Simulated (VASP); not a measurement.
# NbMo17S36 (a cell with a defect) in VASP: a series of runs, part 2 of 2

VASP 6.6.1. The steps go on from the part before.

### 3 Single point, PBE

File INCAR:

```
  PREC = Accurate
  ENCUT = 400
  EDIFF = 1E-6
  ISMEAR = -1
  SIGMA = 0.01
  LREAL = Auto
  LASPH = T
  NELM = 120
  ALGO = Normal
  ISIF = 2
  LWAVE = F
  LCHARG = F
  GGA = PE
  NBANDS = 266
  NELECT = 466.0
  GGA_COMPAT = F
```

File KPOINTS:

```
Automatic mesh
0
Gamma
  1 1 1
  0.25 0.25 0.25
```

File POSCAR:

```
NbMo17S36
1.0
    9.3669867963      0.0000000847      0.0000000000
   -4.6834934715      8.1120484801      0.0000000000
    0.0000000000      0.0000000000     12.0827026882
Mo S Nb
17 36 1
Direct
    0.2223566977      0.1098446397      0.2496797542
    0.1079864617      0.2210216913      0.7495677530
    0.2223112278      0.4432097612      0.2497601362
    0.1084668675      0.5543755880      0.7495878414
    0.2223954502      0.7765053695      0.2497251533
    0.1103886471      0.8884771585      0.7494914690
    0.5557334879      0.1099016516      0.2496773603
    0.4438577922      0.2209282101      0.7495114195
    0.5556316663      0.4432391650      0.2497006319
    0.5556668562      0.7765346070      0.2496044065
    0.4444363905      0.8903232350      0.7493933427
    0.8890257638      0.1098391285      0.2497173362
    0.7764873257      0.2223298234      0.7495175720
    0.8889724403      0.4431298653      0.2497482976
    0.7779242025      0.5549916742      0.7494638416
    0.8890314785      0.7765182013      0.2497782263
    0.7778085488      0.8908443525      0.7494526267
    0.2202126098      0.1121543346      0.6196081353
    0.1124808162      0.2208241084      0.3802490267
    0.2204001515      0.1120541527      0.8794670413
    0.1114316334      0.2200165634      0.1192811113
    0.2155017086      0.4426456101      0.6182463361
    0.1124316609      0.5540967486      0.3803561007
    0.2157197941      0.4425677966      0.8808803709
    0.1113574287      0.5530685096      0.1191611951
    0.2204573703      0.7781138068      0.6193569923
    0.1125303419      0.8874245325      0.3802531720
    0.2208004552      0.7783300647      0.8796408376
    0.1114254026      0.8865051191      0.1191892979
    0.5539043988      0.1122325645      0.6189998799
    0.4457909447      0.2207883474      0.3802164344
    0.5540007256      0.1121838045      0.8799680995
    0.4447905715      0.2200313892      0.1191648076
    0.5560359817      0.4428847947      0.6178335726
    0.4456787402      0.5541343582      0.3802783896
    0.5560831002      0.4428255729      0.8811607814
    0.4447277046      0.5532675196      0.1190710036
    0.5561865660      0.7831547414      0.6181258302
    0.4460133582      0.8874744849      0.3802544523
    0.5563784927      0.7833820817      0.8808045788
    0.4447388677      0.8865935653      0.1190595539
    0.8867322207      0.1122249591      0.6190897946
    0.7789638070      0.2207407166      0.3802312111
    0.8866782647      0.1120709167      0.8799579204
    0.7780624026      0.2200463056      0.1191905790
    0.8866253276      0.4448743473      0.6190502692
    0.7789305934      0.5539955768      0.3802663761
    0.8866265966      0.4449027030      0.8800452229
    0.7780917070      0.5532856968      0.1192161366
    0.8867416947      0.7785830789      0.6195586250
    0.7788947612      0.8873424112      0.3801304205
    0.8868792542      0.7786420178      0.8794064249
    0.7780968872      0.8865668433      0.1191665574
    0.4440954165      0.5547500248      0.7495155943
```

Potentials or basis: VASP PAW PBE potentials, release 64 (Mo_sv, S, Nb_sv).

Started as:

```sh
$ cat potpaw_PBE.64/Mo_sv/POTCAR potpaw_PBE.64/S/POTCAR potpaw_PBE.64/Nb_sv/POTCAR > POTCAR
$ mpirun -np 1 vasp_std > vasp.out
```

OUTCAR:

```text
PREC = Accurate
   ENCUT = 400
   EDIFF = 1E-6
   ISMEAR = -1
   LREAL = Auto
   LASPH = T
   NELM = 120
   ISIF = 2
   GGA = PE
   NELECT = 466.0

 ion  position               nearest neighbor table
   1  0.222  0.110  0.250-  19 2.39  21 2.39  33 2.40  27 2.40  29 2.40  31 2.40  16 3.12  12 3.12
                             9 3.12   7 3.12   5 3.12   3 3.12
   2  0.108  0.221  0.750-  18 2.38  20 2.39  44 2.39  42 2.39  24 2.40  22 2.40  17 3.09  13 3.11
[... 1841 lines left out ...]
  Total       29.9055532     28.2132763      5.1250849     -1.4664391     -0.8365618     -0.8245080
  in kB       52.1876674     49.2345040      8.9436977     -2.5590577     -1.4598696     -1.4388348
  external PRESSURE =      36.7886230 kB  Pullay stress =       0.0000000 kB

 VOLUME and BASIS-vectors are now :
 -----------------------------------------------------------------------------
  energy-cutoff  :      400.00
  volume of cell :      918.11
      direct lattice vectors                 reciprocal lattice vectors
     9.366986796  0.000000085  0.000000000     0.106757917  0.061636713  0.000000000
    -4.683493472  8.112048480  0.000000000    -0.000000001  0.123273424  0.000000000
     0.000000000  0.000000000 12.082702688     0.000000000  0.000000000  0.082762940

 POSITION                                       TOTAL-FORCE (eV/Angst)
 -----------------------------------------------------------------------------------
      1.56836      0.89107      3.01681         0.190083     -0.102459      0.012057
     -0.02365      1.79294      9.05680        -0.217737      0.179098     -0.002248
      0.00662      3.59534      3.01778         0.186080     -0.101376     -0.004735
     -1.58041      4.49712      9.05705        -0.302625      0.155694     -0.002711
     -1.55358      6.29905      3.01735         0.183810     -0.101980     -0.001552
     -3.12717      7.20737      9.05588        -0.311780      0.184721      0.001515
[... 46 lines left out ...]
      3.13619      7.19187      1.43985        -0.076036      0.083447      0.009574
      1.56167      4.50016      9.05617        -0.372283      0.219314     -0.000246
 -----------------------------------------------------------------------------------
    total drift:                               -0.001213     -0.005005      0.000962

  FREE ENERGIE OF THE ION-ELECTRON SYSTEM (eV)
  ---------------------------------------------------
  free  energy   TOTEN  =      -398.1857277669 eV

  energy  without entropy=     -398.1857054638  energy(sigma->0) =     -398.18571662
```

OSZICAR:

```text
N       E                     dE             d eps       ncg     rms          rms(c)
DAV:   1     0.399423750096E+04    0.39942E+04   -0.22857E+05  3632   0.137E+03
DAV:   2    -0.598063091235E+02   -0.40540E+04   -0.39243E+04  3872   0.401E+02
DAV:   3    -0.409485308166E+03   -0.34968E+03   -0.34367E+03  4488   0.111E+02
DAV:   4    -0.423518520483E+03   -0.14033E+02   -0.13933E+02  4024   0.216E+01
[... 10 lines left out ...]
DAV:  15    -0.398185697865E+03    0.10785E-03   -0.86288E-04  4352   0.650E-02    0.130E-01
DAV:  16    -0.398185732369E+03   -0.34504E-04   -0.50594E-04  4464   0.487E-02    0.493E-02
DAV:  17    -0.398185725867E+03    0.65017E-05   -0.13740E-04  4242   0.291E-02    0.229E-02
DAV:  18    -0.398185727538E+03   -0.16709E-05   -0.24781E-05  4200   0.110E-02    0.162E-02
DAV:  19    -0.398185727767E+03   -0.22899E-06   -0.38843E-06  3026   0.506E-03
   1 F= -.39818573E+03 E0= -.39818572E+03  d E =-.223031E-04
```

stdout:

```text
POSCAR found type information on POSCAR MoS Nb
 POSCAR found :  3 types and      54 ions
 scaLAPACK will be used
 LDA part: xc-table for (Slater+PW92), standard interpolation
 POSCAR, INCAR and KPOINTS ok, starting setup
 FFT: planning ... GRIDC
 FFT: planning ... GRID_SOFT
 FFT: planning ... GRID
 WAVECAR not read
 entering main loop
 the old and the new charge density differ
 old charge density:   467.00000 new  466.00001
    0.105E+02
```

It took 32 min on 1 thread of Intel Xeon Platinum 8375C at 2.90GHz (Ice Lake), shared host; peak memory 1.1 GiB.

What came out:

```
Free energy   : -398.1857 eV
Largest force : 0.432 eV/Å
```

Forces in eV/Å, atoms in the order of the input:
```
Mo   0.190 -0.102  0.012
Mo  -0.218  0.179 -0.002
Mo   0.186 -0.101 -0.005
Mo  -0.303  0.156 -0.003
Mo   0.184 -0.102 -0.002
Mo  -0.312  0.185  0.002
Mo   0.175 -0.111 -0.002
Mo  -0.227  0.182 -0.006
Mo   0.185 -0.102  0.001
Mo   0.183 -0.100  0.005
Mo  -0.282  0.193  0.015
Mo   0.160 -0.087 -0.001
Mo  -0.198  0.118  0.001
Mo   0.185 -0.086  0.003
Mo  -0.267  0.113  0.013
Mo   0.190 -0.105 -0.013
Mo  -0.261  0.106  0.005
S    0.150 -0.093 -0.002
S   -0.125  0.023 -0.013
S    0.131 -0.089  0.001
S   -0.071  0.085 -0.005
S    0.156 -0.071  0.021
S   -0.119  0.016 -0.029
S    0.136 -0.063 -0.018
S   -0.073  0.092  0.021
S    0.154 -0.082  0.033
S   -0.126  0.024 -0.014
S    0.139 -0.090 -0.032
S   -0.075  0.085  0.012
S    0.136 -0.098  0.019
S   -0.125  0.028 -0.016
S    0.124 -0.103 -0.020
S   -0.073  0.084  0.010
S    0.165 -0.102  0.027
S   -0.111  0.024 -0.012
S    0.163 -0.094 -0.022
S   -0.073  0.076  0.012
S    0.133 -0.091  0.023
S   -0.132  0.019 -0.025
S    0.123 -0.105 -0.022
S   -0.065  0.084  0.025
S    0.111 -0.068 -0.010
S   -0.107  0.020 -0.015
S    0.108 -0.060  0.009
S   -0.059  0.071  0.013
S    0.154 -0.063  0.019
S   -0.120  0.026 -0.015
S    0.149 -0.066 -0.022
S   -0.076  0.079  0.014
S    0.153 -0.078 -0.003
S   -0.118  0.025  0.003
S    0.141 -0.084  0.001
S   -0.076  0.083  0.010
Nb  -0.372  0.219  0.000
```

Caveat: the cell carries a net charge on a neutralising background, which shifts energy and pressure; the cell is charged against a uniform background, so pressure and absolute levels hang on convention.
